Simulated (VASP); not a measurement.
# Li2HfN2 (P1) in VASP: further runs, part 2 of 3

VASP 6.6.1. The steps go on from the part before.

### 3 Single point, PBEsol

INCAR

```
ALGO = Fast ; EDIFF = 1E-6
ENCUT = 520 ; GGA = PS
ISIF = 2 ; ISMEAR = -1
LASPH = True ; LCHARG = False
LREAL = Auto ; LWAVE = False
NBANDS = 68 ; NELM = 100
PREC = Accurate ; SIGMA = 0.086
```

KPOINTS

```
k-points
0
Gamma
  3 3 3
```

POSCAR

```
Li2HfN2
1.0
    6.4876598173      0.0000000001      0.0000000000
   -3.2438299087      5.6184782129      0.0000000000
    0.0000000000      0.0000000000      5.4215634876
Li Hf N
8 4 8
Direct
    0.3375872563      0.1583576489      0.3666392554
    0.1562970413      0.3170431445      0.6089053476
    0.3405229493      0.6764652021      0.3927249040
    0.1778364640      0.8365834701      0.6365636053
    0.8631056258      0.1793277400      0.3456222553
    0.6677549284      0.3449631602      0.5991334432
    0.8604294332      0.7136183230      0.3874253257
    0.6509693110      0.8344353795      0.6546816261
   -0.0040435904     -0.0033236758      0.0008396102
   -0.0045022580      0.5004118363     -0.0025191995
    0.5041617027     -0.0003506288      0.0011288257
    0.4946130365      0.5053354115     -0.0047353499
    0.3420666263      0.1676252829      0.8280399206
    0.1818621702      0.3378163852      0.2299683482
    0.3384001126      0.6644740548      0.7828267638
    0.1845670193      0.8143155187      0.2044367833
    0.8364134798      0.1358752265      0.7971966039
    0.6857412995      0.3122713898      0.2281109504
    0.8426126459      0.6742841845      0.7577860168
    0.6858408379      0.8368022126      0.2431099448
```

Potentials or basis: VASP PAW PBE potentials, release 64 (Li_sv, Hf_pv, N).

The run is started by

```sh
$ cat potpaw_PBE.64/Li_sv/POTCAR potpaw_PBE.64/Hf_pv/POTCAR potpaw_PBE.64/N/POTCAR > POTCAR
$ mpirun -np 1 vasp_std > vasp.out
```

OUTCAR:

```text
EDIFF = 1E-6
   ENCUT = 520
   GGA = PS
   ISIF = 2
   ISMEAR = -1
   LASPH = True
   LREAL = Auto
   NELM = 100
   PREC = Accurate

 ion  position               nearest neighbor table
   1  0.338  0.158  0.367-  14 2.03  18 2.10  16 2.13   6 2.25   2 2.32   4 2.33  11 2.70   9 2.76
                            12 2.80
   2  0.156  0.317  0.609-  14 2.06  17 2.07  15 2.17   5 2.18   1 2.32   3 2.34   9 2.78  12 2.83
                            10 2.86
   3  0.341  0.676  0.393-  16 1.94  14 2.10  20 2.10  15 2.12   4 2.24   8 2.25   2 2.34  11 2.79
                            12 2.83  10 2.89
   4  0.178  0.837  0.637-  19 2.00  15 2.03  13 2.13   3 2.24   7 2.25   1 2.33  11 2.70  10 2.72
                             9 2.76
   5  0.863  0.179  0.346-  18 1.86  14 1.90  20 2.00   2 2.18   6 2.45   8 2.57   9 2.58  10 2.62
                            11 2.75
   6  0.668  0.345  0.599-  18 2.03  19 2.04   1 2.25   7 2.37   5 2.45  10 2.84  12 2.85  11 2.92

   7  0.860  0.714  0.387-  20 1.85  19 2.02  16 2.11   4 2.25   6 2.37   8 2.37   9 2.63  10 2.89
                            12 2.96
   8  0.651  0.834  0.655-  17 1.88  15 1.89  19 2.06   3 2.25   7 2.37  11 2.57   5 2.57  12 2.61
                             9 2.70
   9  0.996  0.997  0.001-  17 2.01  13 2.16  20 2.18  19 2.24  14 2.29  16 2.36   5 2.58   7 2.63
                             8 2.70   4 2.76   1 2.76   2 2.78  11 3.20  10 3.22  12 3.22  12 3.27
  10  0.995  0.500  0.997-  16 2.10  18 2.15  19 2.25  15 2.25  17 2.32  14 2.33   5 2.62   4 2.72
                             6 2.84   2 2.86   3 2.89   7 2.89   9 3.22  11 3.22  12 3.22  12 3.27
  11  0.504  1.000  0.001-  13 2.08  16 2.11  18 2.15  17 2.18  15 2.22  20 2.34   8 2.57   1 2.70
                             4 2.70   5 2.75   3 2.79   6 2.92  12 3.18   9 3.20  10 3.22  10 3.27
  12  0.495  0.505  0.995-  13 2.11  15 2.11  14 2.17  20 2.30  19 2.34  18 2.50   8 2.61   1 2.80
                             3 2.83   2 2.83   6 2.85   7 2.96  11 3.18   9 3.22  10 3.22  10 3.27
  13  0.342  0.168  0.828-  11 2.08  12 2.11   4 2.13   9 2.16
  14  0.182  0.338  0.230-   5 1.90   1 2.03   2 2.06   3 2.10  12 2.17   9 2.29  10 2.33
  15  0.338  0.664  0.783-   8 1.89   4 2.03  12 2.11   3 2.12   2 2.17  11 2.22  10 2.25
  16  0.185  0.814  0.204-   3 1.94  10 2.10   7 2.11  11 2.11   1 2.13   9 2.36
  17  0.836  0.136  0.797-   8 1.88   9 2.01   2 2.07  11 2.18  10 2.32
  18  0.686  0.312  0.228-   5 1.86   6 2.03   1 2.10  11 2.15  10 2.15  12 2.50
  19  0.843  0.674  0.758-   4 2.00   7 2.02   6 2.04   8 2.06   9 2.24  10 2.25  12 2.34
  20  0.686  0.837  0.243-   7 1.85   5 2.00   3 2.10   9 2.18  12 2.30  11 2.34

  LATTYP: Found a hexagonal cell.
 ALAT       =     6.4876598173
 C/A-ratio  =     0.8356732073

  Lattice vectors:

 A1 = (   6.4876598173,   0.0000000001,   0.0000000000)
 A2 = (  -3.2438299087,   5.6184782129,   0.0000000000)
 A3 = (   0.0000000000,   0.0000000000,   5.4215634876)

Analysis of symmetry for initial positions (statically):
=====================================================================
 Subroutine PRICEL returns:
 Original cell was already a primitive cell.

 Routine SETGRP: Setting up the symmetry group for a
 hexagonal supercell.

 Subroutine GETGRP returns: Found  1 space group operations
 (whereof  1 operations were pure point group operations)
 out of a pool of 24 trial point group operations.

The static configuration has the point symmetry C_1 .

Analysis of symmetry for dynamics (positions and initial velocities):
=====================================================================
 Subroutine PRICEL returns:
 Original cell was already a primitive cell.

 Routine SETGRP: Setting up the symmetry group for a
 hexagonal supercell.

 Subroutine GETGRP returns: Found  1 space group operations
 (whereof  1 operations were pure point group operations)
 out of a pool of 24 trial point group operations.

[... 114 lines left out ...]
   NGXF,Y,Z  is equivalent  to a cutoff of  24.60, 24.60, 24.53 a.u.
 SYSTEM =  unknown system
   PREC   = accura    normal or accurate (medium, high low for compatibility)
   ISTART =      0    job   : 0-new  1-cont  2-samecut
   ICHARG =      2    charge: 1-file 2-atom 10-const
   ISPIN  =      1    spin polarized calculation?
   LNONCOLLINEAR =      F non collinear calculations
   LSORBIT =      F    spin-orbit coupling
   LASPH  =      T    aspherical Exc in radial PAW
   ENCUT  =  520.0 eV  38.22 Ry    6.18 a.u.  12.06 12.06 10.08*2*pi/ulx,y,z
   NELM   =    100;   NELMIN=  2; NELMDL= -5     # of ELM steps
   EDIFF  = 0.1E-05   stopping-criterion for ELM
   LREAL  =      T    real-space projection
   EDIFFG = 0.1E-04   stopping-criterion for IOM
   NSW    =      0    number of steps for IOM
   IBRION =     -1    ionic relax: 0-MD 1-quasi-New 2-CG
   NFREE  =      0    steps in history (QN), initial steepest desc. (CG)
   ISIF   =      2    stress and relaxation
   ISYM   =      2    0-nonsym 1-usesym 2-fastsym
   POTIM  = 0.5000    time-step for ionic-motion
   TEBEG  =    0.0;   TEEND  =   0.0 temperature during run
   PSTRESS=    0.0 pullay stress
   NELECT =     104.0000    total number of electrons
   NUPDOWN=      -1.0000    fix difference up-down
   EMIN   =  10.00;   EMAX   =-10.00  energy-range for DOS
   EFERMI =   0.00;   METHOD = LEGACY
   ISMEAR =    -1;   SIGMA  =   0.09  broadening in eV -4-tet -1-fermi 0-gaus
   EFERMI_NEDOS =   21; number of points for ismear=-14 and -15
   IALGO  =     68    algorithm
   IMIX   =      4    mixing-type and parameters
     AMIX     =   0.40;   BMIX     =  1.00
     AMIX_MAG =   1.60;   BMIX_MAG =  1.00
  volume/ion in A,a.u.               =       9.88        66.68
  Fermi-wavevector in a.u.,A,eV,Ry     =   1.321728  2.497704 23.768909  1.746966
  Thomas-Fermi vector in A             =   2.451461
   LORBIT       =      0    0 simple, 1 ext, 2 COOP (PROOUT), +10 PAW based schemes
   GGA     = PS    functional components
   LHFCALC =     F    Hartree Fock is set to
   AEXX    =    0.0000 exact exchange contribution
   IVDW    =     0    specifies the selected vdW correction
   LEPSILON=     F    determine dielectric tensor
   LRPA    =     F    only Hartree local field effects (RPA)
 non-spin polarized calculation
 RMM-DIIS sequential band-by-band and
  energy-cutoff  :      520.00
  volume of cell :      197.62
 maximum number of plane-waves:      5337
   NGX = 25   NGY = 25   NGZ = 21

 number of electron     104.0000004 magnetization

 Free energy of the ion-electron system (eV)
  ---------------------------------------------------
  ext. energy  EPLUGINS =         0.00000000
  ---------------------------------------------------
  free energy    TOTEN  =      -150.53766053 eV

  energy without entropy =     -150.53765504  energy(sigma->0) =     -150.53765778

 E-fermi :   5.0844     XC(G=0): -11.2139

 val. band max:        4.1070140547   @ k =   0.0000   0.0000   0.0000
 cond. band min:       6.0950653791   @ k =   0.0000   0.0000   0.3333
 fundamental gap:      1.9880513245
 Fermi energy:         5.0844350206

 k-point     1 :       0.0000    0.0000    0.0000
  band No.  band energies     occupation
      1     -40.0199      2.00000
      2     -39.8741      2.00000
      3     -39.7649      2.00000
      4     -39.6568      2.00000
      5     -39.2290      2.00000
      6     -39.1241      2.00000
[... 927 lines left out ...]
     63       9.6241      0.00000
     64       9.9221      0.00000
 [bands above 64 left out]

------------------------ aborting loop because EDIFF is reached ----------------------------------------

  FORCE on cell =-STRESS in cart. coord.  units (eV):
  Direction    XX          YY          ZZ          XY          YZ          ZX
  --------------------------------------------------------------------------------------
  -------------------------------------------------------------------------------------
  Total        3.3866915      1.6508875      5.8894602     -1.9833704     -0.8415841     -0.2519918
  in kB       27.4571149     13.3843336     47.7479531    -16.0798907     -6.8230222     -2.0429877
  external PRESSURE =      29.5298005 kB  Pullay stress =       0.0000000 kB

 VOLUME and BASIS-vectors are now :
 -----------------------------------------------------------------------------
  energy-cutoff  :      520.00
  volume of cell :      197.62
      direct lattice vectors                 reciprocal lattice vectors
     6.487659817  0.000000000  0.000000000     0.154138785  0.088992069  0.000000000
    -3.243829909  5.618478213  0.000000000    -0.000000000  0.177984138  0.000000000
     0.000000000  0.000000000  5.421563488     0.000000000  0.000000000  0.184448638

 POSITION                                       TOTAL-FORCE (eV/Angst)
 -----------------------------------------------------------------------------------
      1.67647      0.88973      1.98776         0.162114      0.043266     -0.000075
     -0.01443      1.78130      3.30122         0.231786      0.211885      0.381428
      0.01486      3.80070      2.12918         0.422382     -0.440569     -0.236842
     -1.55999      4.70033      3.45117        -0.020882     -0.019101     -0.278779
      5.01783      1.00755      1.87381        -0.420675     -0.753158      1.299919
      3.21317      1.93817      3.24824         0.343280     -0.100518      0.169773
[... 12 lines left out ...]
      3.27932      3.78845      4.10839         0.168319     -0.635181      1.615131
      1.73506      4.70156      1.31804        -0.514825     -0.275524     -1.275984
 -----------------------------------------------------------------------------------
    total drift:                                0.000690     -0.010402     -0.003470

  FREE ENERGIE OF THE ION-ELECTRON SYSTEM (eV)
  ---------------------------------------------------
  free  energy   TOTEN  =      -150.5376605264 eV

  energy  without entropy=     -150.5376550371  energy(sigma->0) =     -150.53765778
```

Wall time 7.1 min (1 thread of Intel Xeon Platinum 8488C (Sapphire Rapids), shared host); peak memory 0.37 GiB.

What came out:

```yaml
Free_energy: -150.5377 eV
Largest_force: 2.678 eV/Å
Band_gap_on_the_k_mesh: 1.99 eV
```

Forces in eV/Å, atoms in the order of the input:
```
Li   0.162  0.043  0.000
Li   0.232  0.212  0.381
Li   0.422 -0.441 -0.237
Li  -0.021 -0.019 -0.279
Li  -0.421 -0.753  1.300
Li   0.343 -0.101  0.170
Li   0.368 -0.909  0.334
Li   0.963 -0.009 -1.716
Hf   0.859 -0.240  0.287
Hf   0.312 -0.079  0.487
Hf   0.399  0.415  1.168
Hf   0.465 -0.592  1.283
N   -0.113  0.191 -2.669
N    0.179 -0.053 -0.498
N   -0.116 -0.515 -0.113
N   -1.536  0.590  1.294
N   -1.004  2.004 -1.016
N   -1.148  1.166 -0.514
N    0.168 -0.635  1.615
N   -0.515 -0.276 -1.276
```

Caveat: the cutoff is under 1.25 times the usual one of these potentials, so pressure, stress and relaxed cells hold a basis-set (Pulay) error; the PAW data sets were made with another functional, which shifts forces and pressure a little; spin-orbit coupling is left out, which moves the levels of the heavy elements; an odd mesh through Γ misses points on the zone boundary, where band edges often lie. As with any semilocal functional, this PBEsol gap is likely too small.

(Continued in part 3 of 3.)
